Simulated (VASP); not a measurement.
A run of VASP 6.6.1 is set up as follows.

The input INCAR:

```
PREC = Accurate
ENCUT = 520
EDIFF = 1E-6
ISMEAR = 0
SIGMA = 0.1
LREAL = False
LASPH = True
NELM = 100
ALGO = Fast
ISIF = 2
LWAVE = False
LCHARG = False
GGA = PS
NBANDS = 18
```

File KPOINTS:

```
Automatic mesh
0
Gamma
  14 14 14
```

Contents of POSCAR:

```
TiPd
1.0
    3.1319431056      0.0000000000      0.0000000000
    0.0000000000      3.1319431056      0.0000000000
    0.0000000000      0.0000000000      3.1319431056
Ti Pd
1 1
Direct
    0.5000000000      0.5000000000      0.5000000000
    0.0000000000      0.0000000000      0.0000000000
```

Potentials or basis: VASP PAW PBE potentials, release 64 (Ti_sv, Pd).

The run is started by

```bash
$ cat potpaw_PBE.64/Ti_sv/POTCAR potpaw_PBE.64/Pd/POTCAR > POTCAR
$ mpirun -np 1 vasp_std > vasp.out
```

Question: Predict the band gap on the k mesh.

Answer: None (metal or under the smearing width).

Question: Estimate the pressure.

Answer: -0.1 GPa.

Caveat: the PAW data sets were made with another functional, which shifts forces and pressure a little.

Timing: the PBEsol single point behind this (2 atoms in its input) needed 35 s of wall time on one MPI rank of Intel Xeon 6975P-C (Granite Rapids). The host was shared, so the time is rough.
